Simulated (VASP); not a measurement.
# Co3Ir (Pm-3m) in VASP: notebook

Runs on Co3Ir. Level: r2SCAN. Tasks: single point.

Program: VASP 6.6.1. These are calculated values, not measurements. Logs are shortened: lines on timing, memory, paths and dates and some standing lists are left out, and cuts for length are marked.

### 1 The cell of the first run

It takes space group Pm-3m (No. 221, cubic). Conventional cell: a = 3.484 Å, b = 3.484 Å, c = 3.484 Å, α = 90.00°, β = 90.00°, γ = 90.00°. Within 3.3 Å of Co (site symmetry 4/mmm) lie 8 Co at 2.46 Å and 4 Ir at 2.46 Å. Ir (site symmetry m-3m) has 12 Co at 2.46 Å within 3.3 Å.

### 2 Single point, r2SCAN, collinear spin, ferromagnetic start

Contents of POSCAR:

```
Co3Ir
1.0
    3.4843587978      0.0000000000      0.0000000000
    0.0000000000      3.4843587978      0.0000000000
    0.0000000000      0.0000000000      3.4843587978
Co Ir
3 1
Direct
    0.0000000000      0.5000000000      0.5000000000
    0.5000000000      0.0000000000      0.5000000000
    0.5000000000      0.5000000000      0.0000000000
    0.0000000000      0.0000000000      0.0000000000
```

Contents of INCAR.step1:

```
SYSTEM = Co3Ir
ALGO = Normal
EDIFF = 1E-4
ENCUT = 520
GGA = PE
ISMEAR = -1
ISPIN = 2
LASPH = .True.
LCHARG = .False.
LMAXMIX = 4
LREAL = .False.
LWAVE = .True.
MAGMOM = 2.5 2.5 2.5 0
NBANDS = 30
NELM = 150
PREC = Accurate
SIGMA = 0.1
```

Contents of INCAR.step2:

```
SYSTEM = Co3Ir
ALGO = Normal
EDIFF = 1E-6
ENCUT = 520
ISIF = 2
ISMEAR = -1
ISPIN = 2
ISTART = 1
LASPH = .True.
LCHARG = .False.
LMAXMIX = 4
LMIXTAU = .True.
LORBIT = 11
LREAL = .False.
LWAVE = .False.
MAGMOM = 2.5 2.5 2.5 0
METAGGA = R2SCAN
NBANDS = 30
NELM = 150
PREC = Accurate
SIGMA = 0.1
```

Contents of KPOINTS:

```
k-points
0
Gamma
  7 7 7
  0 0 0
```

Potentials or basis: VASP PAW PBE potentials, release 64 (Co, Ir).

The run is started by

```sh
> cat potpaw_PBE.64/Co/POTCAR potpaw_PBE.64/Ir/POTCAR > POTCAR
> cp INCAR.step1 INCAR
> mpirun -np 1 vasp_std > vasp.out
> cp INCAR.step2 INCAR
> mpirun -np 1 vasp_std > vasp.out
```

OUTCAR:

```text
SYSTEM = Co3Ir
   EDIFF = 1E-6
   ENCUT = 520
   ISIF = 2
   ISMEAR = -1
   ISPIN = 2
   ISTART = 1
   LASPH = .True.
   LORBIT = 11
   LREAL = .False.
   METAGGA = R2SCAN
   NELM = 150
   PREC = Accurate

 ion  position               nearest neighbor table
   1  0.000  0.500  0.500-   2 2.46   3 2.46   4 2.46   3 2.46   4 2.46   2 2.46   4 2.46   4 2.46
                             2 2.46   3 2.46   3 2.46   2 2.46
   2  0.500  0.000  0.500-   1 2.46   3 2.46   4 2.46   3 2.46   4 2.46   1 2.46   3 2.46   3 2.46
                             1 2.46   4 2.46   4 2.46   1 2.46
   3  0.500  0.500  0.000-   1 2.46   2 2.46   4 2.46   1 2.46   2 2.46   2 2.46   4 2.46   2 2.46
                             1 2.46   4 2.46   1 2.46   4 2.46
   4  0.000  0.000  0.000-   1 2.46   2 2.46   3 2.46   1 2.46   2 2.46   1 2.46   3 2.46   1 2.46
                             2 2.46   3 2.46   2 2.46   3 2.46

  LATTYP: Found a simple cubic cell.
 ALAT       =     3.4843587978

  Lattice vectors:

 A1 = (   3.4843587978,   0.0000000000,   0.0000000000)
 A2 = (   0.0000000000,   3.4843587978,   0.0000000000)
 A3 = (   0.0000000000,   0.0000000000,   3.4843587978)

Analysis of symmetry for initial positions (statically):
=====================================================================
 Subroutine PRICEL returns:
 Original cell was already a primitive cell.

 Routine SETGRP: Setting up the symmetry group for a
 simple cubic supercell.

 Subroutine GETGRP returns: Found 48 space group operations
 (whereof 48 operations were pure point group operations)
 out of a pool of 48 trial point group operations.

The static configuration has the point symmetry O_h .

Analysis of symmetry for dynamics (positions and initial velocities):
=====================================================================
 Subroutine PRICEL returns:
 Original cell was already a primitive cell.

 Routine SETGRP: Setting up the symmetry group for a
 simple cubic supercell.

 Subroutine GETGRP returns: Found 48 space group operations
 (whereof 48 operations were pure point group operations)
 out of a pool of 48 trial point group operations.

The dynamic configuration has the point symmetry O_h .

Analysis of structural, dynamic, and magnetic symmetry:
=====================================================================
 Subroutine PRICEL returns:
 Original cell was already a primitive cell.

 Routine SETGRP: Setting up the symmetry group for a
 simple cubic supercell.

 Subroutine GETGRP returns: Found 48 space group operations
 (whereof 48 operations were pure point group operations)
 out of a pool of 48 trial point group operations.

The overall configuration has the point symmetry O_h .

 Subroutine INISYM returns: Found 48 space group operations
 (whereof 48 operations are pure point group operations),
 and found     1 'primitive' translations

----------------------------------------------------------------------------------------

                                     Primitive cell

  volume of cell :      42.3028

  direct lattice vectors                    reciprocal lattice vectors
     3.484358798  0.000000000  0.000000000     0.286996850  0.000000000  0.000000000
     0.000000000  3.484358798  0.000000000     0.000000000  0.286996850  0.000000000
     0.000000000  0.000000000  3.484358798     0.000000000  0.000000000  0.286996850

  length of vectors
     3.484358798  3.484358798  3.484358798     0.286996850  0.286996850  0.286996850

  position of ions in fractional coordinates (direct lattice)
     0.000000000  0.500000000  0.500000000
     0.500000000  0.000000000  0.500000000
     0.500000000  0.500000000  0.000000000
     0.000000000  0.000000000  0.000000000

  ion indices of the primitive-cell ions
   primitive index   ion index
                 1           1
                 2           2
                 3           3
                 4           4

----------------------------------------------------------------------------------------

 KPOINTS: k-points

Automatic generation of k-mesh.
 Grid dimensions read from file:
 generate k-points for:    7    7    7

 Generating k-lattice:

  Cartesian coordinates                     Fractional coordinates (reciprocal lattice)
     0.040999550  0.000000000  0.000000000     0.142857143  0.000000000  0.000000000
     0.000000000  0.040999550  0.000000000     0.000000000  0.142857143  0.000000000
     0.000000000  0.000000000  0.040999550     0.000000000  0.000000000  0.142857143

  Length of vectors
     0.040999550  0.040999550  0.040999550

  Shift w.r.t. Gamma in fractional coordinates (k-lattice)
     0.000000000  0.000000000  0.000000000

 Subroutine IBZKPT returns following result:
 ===========================================

 Found     20 irreducible k-points:

 Following reciprocal coordinates:
            Coordinates               Weight
  0.000000  0.000000  0.000000      1.000000
  0.142857  0.000000  0.000000      6.000000
  0.285714  0.000000  0.000000      6.000000
  0.428571  0.000000  0.000000      6.000000
  0.142857  0.142857  0.000000     12.000000
  0.285714  0.142857  0.000000     24.000000
[... 12 lines left out ...]
  0.428571  0.428571  0.285714     24.000000
  0.428571  0.428571  0.428571      8.000000
   k-points           NKPTS =     20   k-points in BZ     NKDIM =     20   number of bands    NBANDS=     30
   number of dos      NEDOS =    301   number of ions     NIONS =      4
   total plane-waves  NPLWV =  21952
   dimension x,y,z NGX =    28 NGY =   28 NGZ =   28
   dimension x,y,z NGXF=    56 NGYF=   56 NGZF=   56
   ions per type =               3   1
   NGX,Y,Z   is equivalent  to a cutoff of  13.36, 13.36, 13.36 a.u.
   NGXF,Y,Z  is equivalent  to a cutoff of  26.72, 26.72, 26.72 a.u.
 SYSTEM =  Co3Ir
   PREC   = accura    normal or accurate (medium, high low for compatibility)
   ISTART =      1    job   : 0-new  1-cont  2-samecut
   ICHARG =      0    charge: 1-file 2-atom 10-const
   ISPIN  =      2    spin polarized calculation?
   LNONCOLLINEAR =      F non collinear calculations
   LSORBIT =      F    spin-orbit coupling
   LASPH  =      T    aspherical Exc in radial PAW
   ENCUT  =  520.0 eV  38.22 Ry    6.18 a.u.   6.48  6.48  6.48*2*pi/ulx,y,z
   NELM   =    150;   NELMIN=  2; NELMDL=  0     # of ELM steps
   EDIFF  = 0.1E-05   stopping-criterion for ELM
   LREAL  =      F    real-space projection
   EDIFFG = 0.1E-04   stopping-criterion for IOM
   NSW    =      0    number of steps for IOM
   IBRION =     -1    ionic relax: 0-MD 1-quasi-New 2-CG
   NFREE  =      0    steps in history (QN), initial steepest desc. (CG)
   ISIF   =      2    stress and relaxation
   ISYM   =      2    0-nonsym 1-usesym 2-fastsym
   POTIM  = 0.5000    time-step for ionic-motion
   TEBEG  =    0.0;   TEEND  =   0.0 temperature during run
   PSTRESS=    0.0 pullay stress
   NELECT =      36.0000    total number of electrons
   NUPDOWN=      -1.0000    fix difference up-down
   EMIN   =  10.00;   EMAX   =-10.00  energy-range for DOS
   EFERMI =   0.00;   METHOD = LEGACY
   ISMEAR =    -1;   SIGMA  =   0.10  broadening in eV -4-tet -1-fermi 0-gaus
   EFERMI_NEDOS =   21; number of points for ismear=-14 and -15
   IALGO  =     38    algorithm
   IMIX   =      4    mixing-type and parameters
     AMIX     =   0.40;   BMIX     =  1.00
     AMIX_MAG =   1.60;   BMIX_MAG =  1.00
  volume/ion in A,a.u.               =      10.58        71.37
  Fermi-wavevector in a.u.,A,eV,Ry     =   1.551385  2.931692 32.746421  2.406794
  Thomas-Fermi vector in A             =   2.655912
   LORBIT       =     11    0 simple, 1 ext, 2 COOP (PROOUT), +10 PAW based schemes
   METAGGA = R2SCAN    functional components
   LHFCALC =     F    Hartree Fock is set to
   AEXX    =    0.0000 exact exchange contribution
   IVDW    =     0    specifies the selected vdW correction
   LEPSILON=     F    determine dielectric tensor
   LRPA    =     F    only Hartree local field effects (RPA)
 spin polarized calculation
  energy-cutoff  :      520.00
  volume of cell :       42.30
 maximum number of plane-waves:      1147
 NGX is ok and might be reduce to    28
   NGX = 13   NGY = 13   NGZ = 13

 number of electron      35.9999967 magnetization       5.9208416

 Free energy of the ion-electron system (eV)
  ---------------------------------------------------
  ext. energy  EPLUGINS =         0.00000000
  ---------------------------------------------------
  free energy    TOTEN  =       -91.45536265 eV

  energy without entropy =      -91.31403800  energy(sigma->0) =      -91.38470033

 E-fermi :  11.8069     XC(G=0): -15.5360

 val. band max:       11.8063578268   @ k =   0.4286   0.1429   0.0000
 cond. band min:      11.8073485627   @ k =   0.4286   0.0000   0.0000
 fundamental gap:      0.0009907359
 Fermi energy:        11.8069234862

 spin component 1

 k-point     1 :       0.0000    0.0000    0.0000
  band No.  band energies     occupation
      1       1.0039      1.00000
      2       3.9956      1.00000
      3       3.9956      1.00000
      4       5.2550      1.00000
      5       5.2550      1.00000
      6       5.2550      1.00000
[... 649 lines left out ...]
     29      31.7604      0.00000
     30      31.7604      0.00000
 Fermi energy:        11.8069234862

 spin component 2

 k-point     1 :       0.0000    0.0000    0.0000
  band No.  band energies     occupation
      1       0.7219      1.00000
      2       4.9548      1.00000
      3       4.9548      1.00000
      4       6.3006      1.00000
      5       6.3006      1.00000
      6       6.3006      1.00000
[... 649 lines left out ...]
     29      31.7294      0.00000
     30      31.7294      0.00000

------------------------ aborting loop because EDIFF is reached ----------------------------------------

  FORCE on cell =-STRESS in cart. coord.  units (eV):
  Direction    XX          YY          ZZ          XY          YZ          ZX
  --------------------------------------------------------------------------------------
  -------------------------------------------------------------------------------------
  Total        9.7209876      9.7209876      9.7209876      0.0000000      0.0000000      0.0000000
  in kB      368.1733623    368.1733623    368.1733623      0.0000000      0.0000000      0.0000000
  external PRESSURE =     368.1733623 kB  Pullay stress =       0.0000000 kB

 VOLUME and BASIS-vectors are now :
 -----------------------------------------------------------------------------
  energy-cutoff  :      520.00
  volume of cell :       42.30
      direct lattice vectors                 reciprocal lattice vectors
     3.484358798  0.000000000  0.000000000     0.286996850  0.000000000  0.000000000
     0.000000000  3.484358798  0.000000000     0.000000000  0.286996850  0.000000000
     0.000000000  0.000000000  3.484358798     0.000000000  0.000000000  0.286996850

 POSITION                                       TOTAL-FORCE (eV/Angst)
 -----------------------------------------------------------------------------------
      0.00000      1.74218      1.74218         0.000000      0.000000      0.000000
      1.74218      0.00000      1.74218         0.000000      0.000000      0.000000
      1.74218      1.74218      0.00000         0.000000      0.000000      0.000000
      0.00000      0.00000      0.00000         0.000000      0.000000      0.000000
 -----------------------------------------------------------------------------------
    total drift:                                0.000000      0.000000      0.000000

  FREE ENERGIE OF THE ION-ELECTRON SYSTEM (eV)
  ---------------------------------------------------
  free  energy   TOTEN  =       -91.4553626542 eV

  energy  without entropy=      -91.3140380041  energy(sigma->0) =      -91.38470033

 total charge

# of ion       s       p       d       tot
------------------------------------------
    1        0.541   0.671   7.309   8.521
    2        0.541   0.671   7.309   8.521
    3        0.541   0.671   7.309   8.521
    4        0.799   0.825   7.203   8.827
--------------------------------------------------
tot          2.423   2.837  29.130  34.390

 magnetization (x)

# of ion       s       p       d       tot
------------------------------------------
    1       -0.002  -0.041   1.832   1.789
    2       -0.002  -0.041   1.832   1.789
    3       -0.002  -0.041   1.832   1.789
    4       -0.012  -0.091   0.751   0.649
--------------------------------------------------
tot         -0.018  -0.212   6.247   6.017
```

Wall time 4.1 min (1 thread of Intel Xeon 6975P-C (Granite Rapids), shared host); peak memory 0.19 GiB.

What came out:

| Item | Value |
| --- | --- |
| Free energy | -91.4554 eV |
| Pressure | 36.8 GPa |
| Net moment | 5.92 μB per cell |
| Site moments | Co +1.79; Ir +0.65 μB |
| Valence electrons inside the program's atomic spheres | Co 8.52; Ir 8.83 |

Levels at points of the mesh, in eV from the Fermi level:
Spin up:
```tsv
k point	band 18	band 19	band 20	band 21	band 22	band 23	band 24	band 25
(0.00, 0.00, 0.00)	-0.56	0.60	0.60	0.60	2.51	2.51	2.51	9.76
```
Spin down:
| k point | band 11 | band 12 | band 13 | band 14 | band 15 | band 16 | band 17 | band 18 |
| --- | --- | --- | --- | --- | --- | --- | --- | --- |
| (0.00, 0.00, 0.00) | 0.43 | 0.43 | 1.36 | 1.36 | 1.36 | 1.43 | 1.92 | 1.92 |

Caveat: the PAW data sets were made with another functional, which shifts forces and pressure a little; spin-orbit coupling is left out, which moves the levels of the heavy elements.

[end of part 1 of 2]
